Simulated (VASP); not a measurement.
SrBrF (strained database structure): a PBE single-point calculation in VASP

INCAR

```
ISMEAR = -1
GGA = PE
PREC = Accurate
ENCUT = 520
NELM = 120
ISIF = 2
LCHARG = .FALSE.
LWAVE = .FALSE.
EDIFF = 1E-7
LREAL = .FALSE.
LASPH = .TRUE.
NSW = 0
IBRION = -1
SIGMA = 0.02
NBANDS = 33
```

KPOINTS

```
KPOINTS created by Atomic Simulation Environment
0
Gamma
6 6 4
0 0 0
```

KPOINTS_OPT

```
special points
6
Reciprocal
0.0000000000 0.0000000000 0.0000000000 1
0.0000000000 0.5000000000 0.0000000000 1
0.5000000000 0.5000000000 0.0000000000 1
0.0000000000 0.0000000000 0.5000000000 1
0.0000000000 0.5000000000 0.5000000000 1
0.5000000000 0.5000000000 0.5000000000 1
```

POSCAR

```
Sr Br F
 1.0000000000000000
     4.4340727875999999    0.0000000000000000    0.0000000000000000
     0.0000000000000000    4.4340727875999999    0.0000000000000000
     0.0000000000000000    0.0000000000000000    7.4066700860000001
 Sr  Br  F
   2   2   2
Cartesian
  0.0000000000000000  2.2170363937999995  6.1136300883305346
  2.2170363937999995  0.0000000000000000  1.2930399976694646
  2.2170363937999995 -0.0000000000000000  4.8784344681274270
 -0.0000000000000000  2.2170363937999995  2.5282356178725731
  2.2170363937999995  2.2170363937999995 -0.0000000000000000
  0.0000000000000000  0.0000000000000000 -0.0000000000000000
```

VASP ran with the recommended PBE PAW datasets (48 valence electrons in the cell).

Command

```
mpirun -np 1 vasp_std
```

From OUTCAR

```
k-points           NKPTS =     30   k-points in BZ     NKDIM =     30   number of bands    NBANDS=     33

   NELECT =      48.0000    total number of electrons

   dimension x,y,z NGX =    36 NGY =   36 NGZ =   56
   dimension x,y,z NGXF=    72 NGYF=   72 NGZF=  112

  energy-cutoff  :      520.00
  volume of cell :      145.62
      direct lattice vectors                 reciprocal lattice vectors
     4.434072788  0.000000000  0.000000000     0.225526293  0.000000000  0.000000000
     0.000000000  4.434072788  0.000000000     0.000000000  0.225526293  0.000000000
     0.000000000  0.000000000  7.406670086     0.000000000  0.000000000  0.135013439

 k-points in reciprocal lattice and weights: KPOINTS created by Atomic Simulation Env
   0.00000000  0.00000000  0.00000000       0.007
   0.16666667  0.00000000  0.00000000       0.028
   0.33333333  0.00000000  0.00000000       0.028
   0.50000000  0.00000000  0.00000000       0.014
   0.16666667  0.16666667  0.00000000       0.028
   0.33333333  0.16666667  0.00000000       0.056
   0.50000000  0.16666667  0.00000000       0.028
   0.33333333  0.33333333  0.00000000       0.028
   ...

 E-fermi :   0.6200

 k-point     1 :       0.0000    0.0000    0.0000
  band No.  band energies     occupation
      1     -33.0575      2.00000
      2     -33.0263      2.00000
      3     -21.3816      2.00000
      4     -21.1737      2.00000
      5     -15.0634      2.00000
      6     -15.0634      2.00000
      7     -15.0113      2.00000
      8     -14.9624      2.00000
      9     -14.9542      2.00000
     10     -14.9542      2.00000
     11     -12.5226      2.00000
     12     -12.2699      2.00000
     13      -3.2651      2.00000
     14      -3.2651      2.00000
     15      -3.2501      2.00000
     16      -2.9457      2.00000
     17      -2.5122      2.00000
     18      -2.5122      2.00000
     19      -1.1242      2.00000
     20      -0.6405      2.00000
     21      -0.6405      2.00000
     22       0.0420      2.00000
     23       0.0496      2.00000
     24       0.0496      2.00000
     25       4.6924      0.00000
     26       5.5627      0.00000
     27       5.9566      0.00000
     28       6.6426      0.00000
     29       7.1062      0.00000
     30       7.4232      0.00000
     31       7.5835      0.00000
     32       7.6815      0.00000
     33       8.4044      0.00000

 k-point     2 :       0.1667    0.0000    0.0000
  band No.  band energies     occupation
      1     -33.0539      2.00000
      2     -33.0269      2.00000
      3     -21.3798      2.00000
      4     -21.2005      2.00000
      5     -15.0790      2.00000
      6     -15.0534      2.00000
      7     -15.0258      2.00000
      8     -14.9857      2.00000
      9     -14.9587      2.00000
     10     -14.9005      2.00000
     11     -12.4860      2.00000
     12     -12.2598      2.00000
     13      -3.2559      2.00000
     14      -3.2300      2.00000
     15      -3.2072      2.00000
     16      -2.9593      2.00000
     17      -2.5835      2.00000
     18      -2.5584      2.00000
     19      -1.0419      2.00000
     20      -0.8061      2.00000
     21      -0.6113      2.00000
     22      -0.2220      2.00000
     23      -0.0181      2.00000
     24       0.0454      2.00000
     25       5.2388      0.00000
     26       5.9567      0.00000
     27       6.1142      0.00000
     28       6.8772      0.00000
     29       6.9890      0.00000
     30       7.0977      0.00000
     31       7.3664      0.00000
     32       7.4304      0.00000
     33       8.1292      0.00000

 k-point     3 :       0.3333    0.0000    0.0000
  band No.  band energies     occupation
      1     -33.0453      2.00000
      2     -33.0297      2.00000
      3     -21.3664      2.00000
      4     -21.2639      2.00000
      5     -15.0573      2.00000
      6     -15.0498      2.00000
      7     -15.0278      2.00000
      8     -14.9809      2.00000
      9     -14.9731      2.00000
     10     -14.9070      2.00000
     11     -12.3931      2.00000
     12     -12.2540      2.00000
     13      -3.1635      2.00000
     14      -3.1379      2.00000
     15      -3.1267      2.00000
     16      -3.0073      2.00000
     17      -2.7598      2.00000
     18      -2.6954      2.00000
     19      -1.1092      2.00000
     20      -1.0626      2.00000
     21      -0.5191      2.00000
     22      -0.3498      2.00000
     23      -0.1806      2.00000
     24      -0.0148      2.00000
     25       6.1551      0.00000
     26       6.2725      0.00000
     27       6.3958      0.00000
     28       6.4332      0.00000
     29       6.9909      0.00000
     30       7.1188      0.00000
     31       7.4359      0.00000
     32       7.5771      0.00000
     33       7.7251      0.00000

 k-point     4 :       0.5000    0.0000    0.0000
  band No.  band energies     occupation
      1     -33.0360      2.00000
      2     -33.0360      2.00000
      3     -21.3276      2.00000
      4     -21.3276      2.00000
      5     -15.0298      2.00000
      6     -15.0298      2.00000
      7     -14.9977      2.00000
      8     -14.9977      2.00000
      9     -14.9699      2.00000
     10     -14.9699      2.00000
     11     -12.2976      2.00000
     12     -12.2976      2.00000
     13      -3.0745      2.00000
     14      -3.0745      2.00000
     15      -2.9615      2.00000
     16      -2.9615      2.00000
     17      -2.9434      2.00000
     18      -2.9434      2.00000
     19      -1.1931      2.00000
     20      -1.1931      2.00000
     21      -0.3660      2.00000
     22      -0.3660      2.00000
     23      -0.1609      2.00000
     24      -0.1609      2.00000
     25       6.0786      0.00000
     26       6.0786      0.00000
     27       6.4604      0.00000
     28       6.4604      0.00000
     29       7.2157      0.00000
     30       7.2157      0.00000
     31       7.7138      0.00000
     32       7.7138      0.00000
     33       8.2404      0.00000

 k-point     5 :       0.1667    0.1667    0.0000
  band No.  band energies     occupation
      1     -33.0507      2.00000
      2     -33.0273      2.00000
      3     -21.3797      2.00000
      4     -21.2251      2.00000
      5     -15.1120      2.00000
      6     -15.0471      2.00000
      7     -15.0026      2.00000
      8     -14.9820      2.00000
      9     -14.9704      2.00000
     10     -14.8761      2.00000
     11     -12.4583      2.00000
     12     -12.2564      2.00000
     13      -3.3445      2.00000
     14      -3.1569      2.00000
     15      -3.0977      2.00000
     16      -2.9480      2.00000
     17      -2.7869      2.00000
     18      -2.4588      2.00000
     19      -1.0372      2.00000
     20      -0.9001      2.00000
     21      -0.6554      2.00000
     22      -0.3875      2.00000
     23      -0.0495      2.00000
     24       0.0467      2.00000
     25       5.5572      0.00000
     26       6.2289      0.00000
     27       6.3614      0.00000
     28       6.8930      0.00000
     29       6.9558      0.00000
     30       7.1907      0.00000
     31       7.4629      0.00000
     32       7.6481      0.00000
     33       7.6726      0.00000

 k-point     6 :       0.3333    0.1667    0.0000
  band No.  band energies     occupation
      1     -33.0428      2.00000
      2     -33.0293      2.00000
      3     -21.3709      2.00000
      4     -21.2823      2.00000
      5     -15.1031      2.00000
      6     -15.0609      2.00000
      7     -14.9895      2.00000
      8     -14.9891      2.00000
      9     -14.9515      2.00000
     10     -14.8746      2.00000
     11     -12.3860      2.00000
     12     -12.2624      2.00000
     13      -3.3499      2.00000
     14      -3.0594      2.00000
     15      -3.0314      2.00000
     16      -2.9332      2.00000
     17      -2.9179      2.00000
     18      -2.5090      2.00000
     19      -1.2107      2.00000
     20      -1.1413      2.00000
     21      -0.5909      2.00000
     22      -0.3907      2.00000
     23      -0.1734      2.00000
     24      -0.0148      2.00000
     25       6.0939      0.00000
     26       6.3708      0.00000
     27       6.3961      0.00000
     28       6.6839      0.00000
     29       7.1427      0.00000
     30       7.3472      0.00000
     31       7.4578      0.00000
     32       7.7862      0.00000
     33       8.0447      0.00000

 ...

  Total       -2.4349313     -2.4349313     -1.0030207      0.0000000      0.0000000      0.0000000
  in kB      -26.7897494    -26.7897494    -11.0354958      0.0000000      0.0000000      0.0000000
  external PRESSURE =     -21.5383315 kB  Pullay stress =       0.0000000 kB

 POSITION                                       TOTAL-FORCE (eV/Angst)
 -----------------------------------------------------------------------------------
      0.00000      2.21704      6.11363        -0.000000      0.000000     -0.120950
      2.21704      0.00000      1.29304         0.000000      0.000000      0.120950
      2.21704      0.00000      4.87843         0.000000      0.000000     -0.076069
      0.00000      2.21704      2.52824         0.000000      0.000000      0.076069
      2.21704      2.21704      0.00000         0.000000      0.000000     -0.000000
      0.00000      0.00000      0.00000         0.000000     -0.000000     -0.000000
 -----------------------------------------------------------------------------------
    total drift:                                0.000000      0.000000     -0.000000

  FREE ENERGIE OF THE ION-ELECTRON SYSTEM (eV)
  ---------------------------------------------------
  free  energy   TOTEN  =       -28.4873252356 eV

  energy  without entropy=      -28.4873252356  energy(sigma->0) =      -28.48732524
```

```json
{
  "gap between bands v and c": "4.64 eV",
  "least direct gap": "4.64 eV",
  "pressure": "-2.2 GPa",
  "largest force": "0.12 eV/Å"
}
```

Band v is the last that the valence electrons fill when counted band by band, and c is the next.

The run took about 2.1 min on one core of a shared host (Intel Xeon Platinum 8488C) and held 0.38 GiB at most.
